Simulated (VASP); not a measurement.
# Ba3Sr (Pm-3m) in VASP: single point with PBEsol

Aim: the single point of Ba3Sr with PBEsol.

Everything below comes from runs of VASP 6.6.1. Logs are shortened: lines on timing, memory, paths and dates and some standing lists are left out, and cuts for length are marked.

## Step 1: The cell of the first run

Symmetry: Pm-3m, No. 221, cubic system. The conventional cell has a = 6.230 Å, b = 6.230 Å, c = 6.230 Å, α = 90.00°, β = 90.00°, γ = 90.00°. Within 5.8 Å of Sr (site symmetry m-3m) lie 12 Ba at 4.41 Å. Within 5.8 Å of Ba (site symmetry 4/mmm) lie 4 Sr at 4.41 Å and 8 Ba at 4.41 Å.

## Step 2: Single point, PBEsol (Ca replaced by Ba, lengths x 1.097, strained)

INCAR

```
SYSTEM = Ba3Sr
PREC     = Accurate       ! precision mode
ENCUT    = 520            ! plane-wave cutoff, eV
EDIFF    = 1E-6           ! SCF threshold, eV
ISMEAR   = 0              ! smearing method
SIGMA    = 0.1            ! smearing width, eV
LREAL    = .FALSE.        ! projectors in reciprocal space
LASPH    = .TRUE.         ! aspherical terms in the spheres
NELM     = 80             ! most SCF steps
ALGO     = Fast           ! electronic algorithm
ISIF     = 2              ! what is computed and relaxed
LWAVE    = .FALSE.        ! write WAVECAR
LCHARG   = .TRUE.         ! write CHGCAR
GGA      = PS             ! functional
LELF     = .TRUE.         ! ELF
LVHAR    = .TRUE.       
NBANDS   = 28             ! bands
```

KPOINTS

```
Automatic mesh
0
G
  8 8 8
  0 0 0
```

POSCAR

```
Ba3Sr
1.0
    6.2297535990      0.0000000000      0.0000000000
    0.0000000000      6.2297535990      0.0000000000
    0.0000000000      0.0000000000      6.2297535990
Sr Ba
1 3
Direct
    0.0000000000      0.0000000000      0.0000000000
    0.0000000000      0.5000000000      0.5000000000
    0.5000000000      0.0000000000      0.5000000000
    0.5000000000      0.5000000000      0.0000000000
```

Potentials or basis: VASP PAW PBE potentials, release 64 (Sr_sv, Ba_sv).

Started as:

```bash
> cat potpaw_PBE.64/Sr_sv/POTCAR potpaw_PBE.64/Ba_sv/POTCAR > POTCAR
> mpirun -np 1 vasp_std > vasp.out
```

OUTCAR:

```text
SYSTEM = Ba3Sr
   PREC = Accurate
   ENCUT = 520
   EDIFF = 1E-6
   ISMEAR = 0
   LREAL = .FALSE.
   LASPH = .TRUE.
   NELM = 80
   ISIF = 2
   GGA = PS

 ion  position               nearest neighbor table
   1  0.000  0.000  0.000-   2 4.41   3 4.41   4 4.41   2 4.41   3 4.41   2 4.41   4 4.41   2 4.41
                             3 4.41   4 4.41   3 4.41   4 4.41
   2  0.000  0.500  0.500-   1 4.41   3 4.41   4 4.41   1 4.41   4 4.41   1 4.41   3 4.41   1 4.41
                             3 4.41   4 4.41   4 4.41   3 4.41
   3  0.500  0.000  0.500-   1 4.41   2 4.41   4 4.41   1 4.41   4 4.41   2 4.41   4 4.41   4 4.41
                             1 4.41   2 4.41   1 4.41   2 4.41
   4  0.500  0.500  0.000-   1 4.41   2 4.41   3 4.41   2 4.41   3 4.41   1 4.41   3 4.41   3 4.41
                             1 4.41   2 4.41   2 4.41   1 4.41

  LATTYP: Found a simple cubic cell.
 ALAT       =     6.2297535990

  Lattice vectors:

 A1 = (   6.2297535990,   0.0000000000,   0.0000000000)
 A2 = (   0.0000000000,   6.2297535990,   0.0000000000)
 A3 = (   0.0000000000,   0.0000000000,   6.2297535990)

Analysis of symmetry for initial positions (statically):
=====================================================================
 Subroutine PRICEL returns:
 Original cell was already a primitive cell.

 Routine SETGRP: Setting up the symmetry group for a
 simple cubic supercell.

 Subroutine GETGRP returns: Found 48 space group operations
 (whereof 48 operations were pure point group operations)
 out of a pool of 48 trial point group operations.

The static configuration has the point symmetry O_h .

Analysis of symmetry for dynamics (positions and initial velocities):
=====================================================================
 Subroutine PRICEL returns:
 Original cell was already a primitive cell.

 Routine SETGRP: Setting up the symmetry group for a
 simple cubic supercell.

 Subroutine GETGRP returns: Found 48 space group operations
 (whereof 48 operations were pure point group operations)
 out of a pool of 48 trial point group operations.

The dynamic configuration has the point symmetry O_h .

 Subroutine INISYM returns: Found 48 space group operations
 (whereof 48 operations are pure point group operations),
 and found     1 'primitive' translations

----------------------------------------------------------------------------------------

                                     Primitive cell

  volume of cell :     241.7757

[... 95 lines left out ...]
   NSW    =      0    number of steps for IOM
   IBRION =     -1    ionic relax: 0-MD 1-quasi-New 2-CG
   NFREE  =      0    steps in history (QN), initial steepest desc. (CG)
   ISIF   =      2    stress and relaxation
   ISYM   =      2    0-nonsym 1-usesym 2-fastsym
   POTIM  = 0.5000    time-step for ionic-motion
   TEBEG  =    0.0;   TEEND  =   0.0 temperature during run
   PSTRESS=    0.0 pullay stress
   NELECT =      40.0000    total number of electrons
   NUPDOWN=      -1.0000    fix difference up-down
   EMIN   =  10.00;   EMAX   =-10.00  energy-range for DOS
   EFERMI =   0.00;   METHOD = LEGACY
   ISMEAR =     0;   SIGMA  =   0.10  broadening in eV -4-tet -1-fermi 0-gaus
   EFERMI_NEDOS =   21; number of points for ismear=-14 and -15
   IALGO  =     68    algorithm
   IMIX   =      4    mixing-type and parameters
     AMIX     =   0.40;   BMIX     =  1.00
     AMIX_MAG =   1.60;   BMIX_MAG =  1.00
  volume/ion in A,a.u.               =      60.44       407.90
  Fermi-wavevector in a.u.,A,eV,Ry     =   0.898719  1.698333 10.989371  0.807696
  Thomas-Fermi vector in A             =   2.021463
   LORBIT       =      0    0 simple, 1 ext, 2 COOP (PROOUT), +10 PAW based schemes
   GGA     = PS    functional components
   LHFCALC =     F    Hartree Fock is set to
   AEXX    =    0.0000 exact exchange contribution
   IVDW    =     0    specifies the selected vdW correction
   LEPSILON=     F    determine dielectric tensor
   LRPA    =     F    only Hartree local field effects (RPA)
 non-spin polarized calculation
 RMM-DIIS sequential band-by-band and
 Gauss-broadening in eV      SIGMA  =   0.10
  energy-cutoff  :      520.00
  volume of cell :      241.78
 maximum number of plane-waves:      6619
 NGX is ok and might be reduce to    48
   NGX = 23   NGY = 23   NGZ = 23

 number of electron      40.0000006 magnetization

 Free energy of the ion-electron system (eV)
  ---------------------------------------------------
  ext. energy  EPLUGINS =         0.00000000
  ---------------------------------------------------
  free energy    TOTEN  =        -8.20064998 eV

  energy without entropy =       -8.15874338  energy(sigma->0) =       -8.17969668

 E-fermi :   1.6172     XC(G=0):  -7.5183

 val. band max:        1.6155552202   @ k =   0.1250   0.1250   0.0000
 cond. band min:       1.6172697084   @ k =   0.5000   0.2500   0.1250
 fundamental gap:      0.0017144882
 Fermi energy:         1.6171900135

 k-point     1 :       0.0000    0.0000    0.0000
  band No.  band energies     occupation
      1     -34.9636      2.00000
      2     -27.2530      2.00000
      3     -27.2048      2.00000
      4     -27.2048      2.00000
      5     -16.9603      2.00000
      6     -16.9603      2.00000
[... 733 lines left out ...]
     27       2.9589      0.00000
     28       3.0070      0.00000

 [... further k-points ...]

------------------------ aborting loop because EDIFF is reached ----------------------------------------

  FORCE on cell =-STRESS in cart. coord.  units (eV):
  Direction    XX          YY          ZZ          XY          YZ          ZX
  --------------------------------------------------------------------------------------
  -------------------------------------------------------------------------------------
  Total       -0.6074022     -0.6074022     -0.6074022     -0.0000000      0.0000000     -0.0000000
  in kB       -4.0250786     -4.0250786     -4.0250786     -0.0000000      0.0000000     -0.0000000
  external PRESSURE =      -4.0250786 kB  Pullay stress =       0.0000000 kB

 VOLUME and BASIS-vectors are now :
 -----------------------------------------------------------------------------
  energy-cutoff  :      520.00
  volume of cell :      241.78
      direct lattice vectors                 reciprocal lattice vectors
     6.229753599  0.000000000  0.000000000     0.160519992  0.000000000  0.000000000
     0.000000000  6.229753599  0.000000000     0.000000000  0.160519992  0.000000000
     0.000000000  0.000000000  6.229753599     0.000000000  0.000000000  0.160519992

 POSITION                                       TOTAL-FORCE (eV/Angst)
 -----------------------------------------------------------------------------------
      0.00000      0.00000      0.00000         0.000000      0.000000      0.000000
      0.00000      3.11488      3.11488         0.000000      0.000000      0.000000
      3.11488      0.00000      3.11488         0.000000      0.000000      0.000000
      3.11488      3.11488      0.00000         0.000000      0.000000      0.000000
 -----------------------------------------------------------------------------------
    total drift:                                0.000000     -0.000000     -0.000000

  FREE ENERGIE OF THE ION-ELECTRON SYSTEM (eV)
  ---------------------------------------------------
  free  energy   TOTEN  =        -8.2006499792 eV

  energy  without entropy=       -8.1587433844  energy(sigma->0) =       -8.17969668
```

OSZICAR:

```text
N       E                     dE             d eps       ncg     rms          rms(c)
DAV:   1     0.302282984442E+03    0.30228E+03   -0.16518E+04  1960   0.119E+03
DAV:   2     0.129897998228E+02   -0.28929E+03   -0.28470E+03  2956   0.242E+02
DAV:   3    -0.732217579161E+01   -0.20312E+02   -0.19981E+02  2636   0.630E+01
DAV:   4    -0.825048391751E+01   -0.92831E+00   -0.91984E+00  3228   0.966E+00
[... 32 lines left out ...]
RMM:  37    -0.820064587607E+01   -0.13406E-05   -0.15348E-05   794   0.589E-03    0.480E-03
RMM:  38    -0.820064705559E+01   -0.11795E-05   -0.13282E-05   759   0.560E-03    0.508E-03
RMM:  39    -0.820064815087E+01   -0.10953E-05   -0.12313E-05   737   0.536E-03    0.534E-03
RMM:  40    -0.820064910281E+01   -0.95195E-06   -0.10810E-05   733   0.516E-03    0.571E-03
RMM:  41    -0.820064997919E+01   -0.87637E-06   -0.99734E-06   725   0.497E-03
   1 F= -.82006500E+01 E0= -.81796967E+01  d E =-.419066E-01
```

Run time: 6.1 min. Hardware: 1 thread of Intel Xeon 6975P-C (Granite Rapids), shared host; peak memory 0.47 GiB.

Results:

```yaml
Free_energy: -8.2006 eV
Pressure: -0.4 GPa
Band_gap_on_the_k_mesh: zero (band 20 reaches 1.73 eV, above the bottom of band 21 at 1.50 eV)
```

Caveat: the cell differs from its parent crystal (Ca replaced by Ba, lengths x 1.097, strained); the PAW data sets were made with another functional, which shifts forces and pressure a little; spin-orbit coupling is left out, which moves the levels of the heavy elements.
